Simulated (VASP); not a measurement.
# InAs: GW quasiparticle gap, part 2 of 6

How does the gap of InAs change from the starting functional to GW? The cell is of the zinc-blende type, one of the forms listed for this formula. The start is a cell from a database of measured crystal structures.

VASP 6.6.1, plane waves and PAW; the level of theory is named at each step.

So far. Step 2 (Ground state): Of the bands kept, 1 crosses the Fermi level on this path. Step 3 (Orbitals for a start with a gap): The run ends at a pressure of 4.20 GPa.

The database entry behind the starting cell differs from later determinations by our own check (about 0.4 % short), so it need not match the best structure at ambient conditions.

## 4. A start with a gap

This step: HSE06; plane waves and PAW (In_d_GW, As_GW) (VASP 6.6.1).

The start has no gap on this mesh, and GW would treat it as a metal, so HSE06 supplies the orbitals. EDIFF is tight for accurate orbitals, and a narrow smearing avoids fractional occupations.

INCAR reads:

```
SYSTEM = InAs
PREC = Accurate
ENCUT = 300
EDIFF = 1E-08
NELM = 100
ISMEAR = 0
SIGMA = 0.01
LREAL = .FALSE.
ALGO = Normal
LHFCALC = .TRUE.
AEXX = 0.25
GGA = PE
HFSCREEN = 0.2
LASPH = .TRUE.
NBANDS = 15
PRECFOCK = Fast
LORBIT = 11
LWAVE = .TRUE.
LCHARG = .FALSE.
KPAR = 8
```

POSCAR reads:

```
InAs
1.0
    0.0000000000      3.0180000000      3.0180000000
    3.0180000000      0.0000000000      3.0180000000
    3.0180000000      3.0180000000      0.0000000000
In As
1 1
Direct
    0.0000000000      0.0000000000      0.0000000000
    0.2500000000      0.2500000000      0.2500000000
```

KPOINTS reads:

```
Automatic mesh
0
Gamma
6 6 6
0 0 0
```

Potentials, in the order of the species: In_d_GW and As_GW (PBE family, release 64).

The WAVECAR or CHGCAR of an earlier step is read.

Run with:

```bash
> mpirun -np 8 vasp_std
```

Output:

```text
[banner, memory and clock lines left out]
running    8 mpi-ranks, on    1 nodes
 distrk:  each k-point on    1 cores,    8 groups
 distr:  one band on    1 cores,    1 groups

 POSCAR found type information on POSCAR InAs
 POSCAR found :  2 types and       2 ions
 [... a notice as in an earlier step ...]

 LDA part: xc-table for (Slater+PW92), standard interpolation
 found WAVECAR, reading the header
 POSCAR, INCAR and KPOINTS ok, starting setup
 FFT: planning ... GRIDC
 FFT: planning ... GRID_SOFT
 FFT: planning ... GRID
 reading WAVECAR
 the WAVECAR file was read successfully
 initial charge from wavefunction
 entering main loop
       N       E                     dE             d eps       ncg     rms          rms(c)
DAV:   1    -0.914179552981E+01   -0.91418E+01   -0.31919E-01   720   0.156E+01    0.602E-01
DAV:   2    -0.914788572953E+01   -0.60902E-02   -0.23659E-02   818   0.269E+00    0.528E-01
DAV:   3    -0.914707972705E+01    0.80600E-03   -0.16115E-03   795   0.139E+00    0.300E-01
DAV:   4    -0.914680151428E+01    0.27821E-03   -0.24360E-04   714   0.457E-01    0.170E-01
DAV:   5    -0.914673138416E+01    0.70130E-04   -0.66704E-05   694   0.179E-01    0.995E-02
DAV:   6    -0.914670941963E+01    0.21965E-04   -0.11335E-05   739   0.753E-02    0.597E-02
DAV:   7    -0.914670106218E+01    0.83574E-05   -0.28913E-06   757   0.335E-02    0.360E-02
DAV:   8    -0.914669807702E+01    0.29852E-05   -0.12352E-06   786   0.154E-02    0.216E-02
DAV:   9    -0.914669717791E+01    0.89911E-06   -0.46393E-07   851   0.788E-03    0.130E-02
DAV:  10    -0.914669695191E+01    0.22600E-06   -0.15833E-07   812   0.457E-03    0.780E-03
DAV:  11    -0.914669684745E+01    0.10446E-06   -0.61091E-08   829   0.292E-03    0.471E-03
DAV:  12    -0.914669683117E+01    0.16275E-07   -0.21408E-08   675   0.185E-03    0.284E-03
DAV:  13    -0.914669684200E+01   -0.10826E-07   -0.72548E-09   501   0.131E-03    0.171E-03
DAV:  14    -0.914669684759E+01   -0.55861E-08   -0.63527E-09   443   0.998E-04
   1 F= -.91466968E+01 E0= -.91466968E+01  d E =-.304096E-35
 writing wavefunctions
```

Wall time 90 s (8 MPI ranks of Intel Xeon 6975P-C (Granite Rapids), shared host); peak memory 1.8 GiB.

OUTCAR, selected parts (step 4):

```text
The static configuration has the point symmetry T_d .

 Found     16 irreducible k-points:

   k-points           NKPTS =     16   k-points in BZ     NKDIM =    216   number of bands    NBANDS=     15

   NELECT =      18.0000    total number of electrons

  exchange ACFDT corr.  =         0.00000000  see jH, gK, PRB 81, 115126

 E-fermi :   3.2218

 k-point     1 :       0.0000    0.0000    0.0000
  band No.  band energies     occupation
    ...
      5     -12.8599      2.00000
      6      -9.9359      2.00000
      7       3.1368      2.00000
      8       3.1368      2.00000
      9       3.1368      2.00000
     10       3.6789      0.00000
     11       7.8172      0.00000
     12       7.8172      0.00000
     13       7.8172      0.00000
     14      11.6042      0.00000
    ...

 k-point     2 :       0.1667    0.0000    0.0000
  band No.  band energies     occupation
    ...
      5     -12.8599      2.00000
      6      -9.6264      2.00000
      7       0.5737      2.00000
      8       2.7984      2.00000
      9       2.7984      2.00000
     10       5.0784      0.00000
     11       8.2452      0.00000
     12       8.2965      0.00000
     13       8.2965      0.00000
     14      12.6164      0.00000
    ...

 POSITION                                       TOTAL-FORCE (eV/Angst)
 -----------------------------------------------------------------------------------
      0.00000      0.00000      0.00000        -0.000000     -0.000000     -0.000000
      1.50900      1.50900      1.50900         0.000000      0.000000      0.000000
 -----------------------------------------------------------------------------------
    total drift:                                0.000015      0.000008      0.000009

  FREE ENERGIE OF THE ION-ELECTRON SYSTEM (eV)
  ---------------------------------------------------
  free  energy   TOTEN  =        -9.1466968476 eV

  energy  without entropy=       -9.1466968476  energy(sigma->0) =       -9.14669685

 total charge
# of ion       s       p       d       f       tot
--------------------------------------------------
    1        0.799   0.685  10.052   0.017  11.553
    2        1.184   1.586   0.023   0.000   2.793
--------------------------------------------------
tot          1.984   2.271  10.074   0.017  14.346

[... 7 parts as in an earlier step ...]

[... 5 further parts left out ...]
```

The gap is read on the k-mesh alone, so it is an upper bound where the band edges lie off the mesh. The PAW data sets were made with PBE, which is usual practice but a small mismatch for other functionals.

Numbers from this step:

```yaml
free_energy_toten: -9.147 eV
fermi_energy: 3.222 eV
gap_on_the_k_mesh: 0.5421 eV
least_direct_gap_on_the_k_mesh: 0.5421 eV
```

## 5. Empty bands

ALGO = Exact makes the empty bands from the converged ground state in one step. LOPTICS writes the k-derivatives of the orbitals (WAVEDER), which give the long-wavelength limit of the screening.

INCAR reads:

```
SYSTEM = InAs
PREC = Accurate
ENCUT = 300
ISMEAR = 0
SIGMA = 0.01
LREAL = .FALSE.
LHFCALC = .TRUE.
AEXX = 0.25
GGA = PE
HFSCREEN = 0.2
LASPH = .TRUE.
NBANDS = 360
PRECFOCK = Fast
ALGO = Exact
NELM = 1
LWAVE = .TRUE.
LCHARG = .FALSE.
LOPTICS = .TRUE.
NEDOS = 1000
CSHIFT = 0.1
```

POSCAR is that of step 4.

KPOINTS is that of step 4.

The run starts from files that an earlier step left in the folder.

Run with:

```bash
> mpirun -np 8 vasp_std
```

Output:

```text
[banner, memory and clock lines left out]
running    8 mpi-ranks, on    1 nodes
 distrk:  each k-point on    8 cores,    1 groups
 distr:  one band on    1 cores,    8 groups

 POSCAR found type information on POSCAR InAs
 POSCAR found :  2 types and       2 ions
 [... a notice as in an earlier step ...]

 LDA part: xc-table for (Slater+PW92), standard interpolation
 found WAVECAR, reading the header
  number of bands has changed, file:    15 present:   360
  trying to continue reading WAVECAR, but it might fail
 POSCAR, INCAR and KPOINTS ok, starting setup
 FFT: planning ... GRIDC
 FFT: planning ... GRID_SOFT
 FFT: planning ... GRID
 reading WAVECAR
 random initialization beyond band           15
 the WAVECAR file was read successfully
 initial charge from wavefunction
 entering main loop
       N       E                     dE             d eps       ncg     rms          rms(c)
DIA:   1    -0.914669686189E+01   -0.91467E+01    0.00000E+00     0   0.000E+00
   1 F= -.91466969E+01 E0= -.91466969E+01  d E =-.366128E-59
 writing wavefunctions
 optical routines
 imaginary and real dielectric function
 recalculating local potential from charge density
 direction            1
 direction            2
 direction            3
```

Run time: 8.1 min. Hardware: 8 MPI ranks; peak memory 2.1 GiB.

From OUTCAR (step 5):

```text
   k-points           NKPTS =     16   k-points in BZ     NKDIM =    216   number of bands    NBANDS=    360

   NELECT =      18.0000    total number of electrons

 E-fermi :   3.2497

 k-point     1 :       0.0000    0.0000    0.0000
  band No.  band energies     occupation
    ...
      5     -12.8600      2.00000
      6      -9.9359      2.00000
      7       3.1368      2.00000
      8       3.1368      2.00000
      9       3.1368      2.00000
     10       3.6789      0.00000
     11       7.8172      0.00000
     12       7.8172      0.00000
     13       7.8172      0.00000
     14      11.6042      0.00000
    ...

 POSITION                                       TOTAL-FORCE (eV/Angst)
 -----------------------------------------------------------------------------------
      0.00000      0.00000      0.00000        -0.000000     -0.000000      0.000000
      1.50900      1.50900      1.50900         0.000000      0.000000     -0.000000
 -----------------------------------------------------------------------------------
    total drift:                                0.000018      0.000015      0.000012

  FREE ENERGIE OF THE ION-ELECTRON SYSTEM (eV)
  ---------------------------------------------------
  free  energy   TOTEN  =        -9.1466968619 eV

  energy  without entropy=       -9.1466968619  energy(sigma->0) =       -9.14669686

 plasma frequency squared (from intraband transitions) (eV^2)
  --------------------------------------------------------------------------------------
       0.000       0.000      -0.000
       0.000       0.000       0.000
      -0.000       0.000       0.000

[... 8 parts as in an earlier step ...]

[... 8 further parts left out ...]
```

WAVECAR now holds 360 bands for 18 electrons. Its independent-particle dielectric tensor has xx, yy, zz = 37.9, 37.9, 37.9 on this mesh, which isn't tested for convergence in mesh or bands and lacks local fields. A value this large is set by the few k points at the smallest gap, and it enters the screening of any GW step.

[end of part 2 of 6]

[Lines on the potential files, build, host, timing and source positions are cut from VASP's logs without a mark.]

[Logs are printed without paths, hosts, clocks, repeated set-up lines and the standing remarks that a program may print on its own settings, such as how far it seeks lower states.]

[Hosts, paths, dates, database ids (printed as entryN), source tags and the programs' standing remarks are cut or masked in the printed files.]

[Pressures printed for these runs are not shown converged in the cutoff: they can be off by several GPa and have the wrong sign.]

[In band tables of VASP the shares of atoms and orbitals are scaled to a sum of 1 inside the atoms' spheres.]
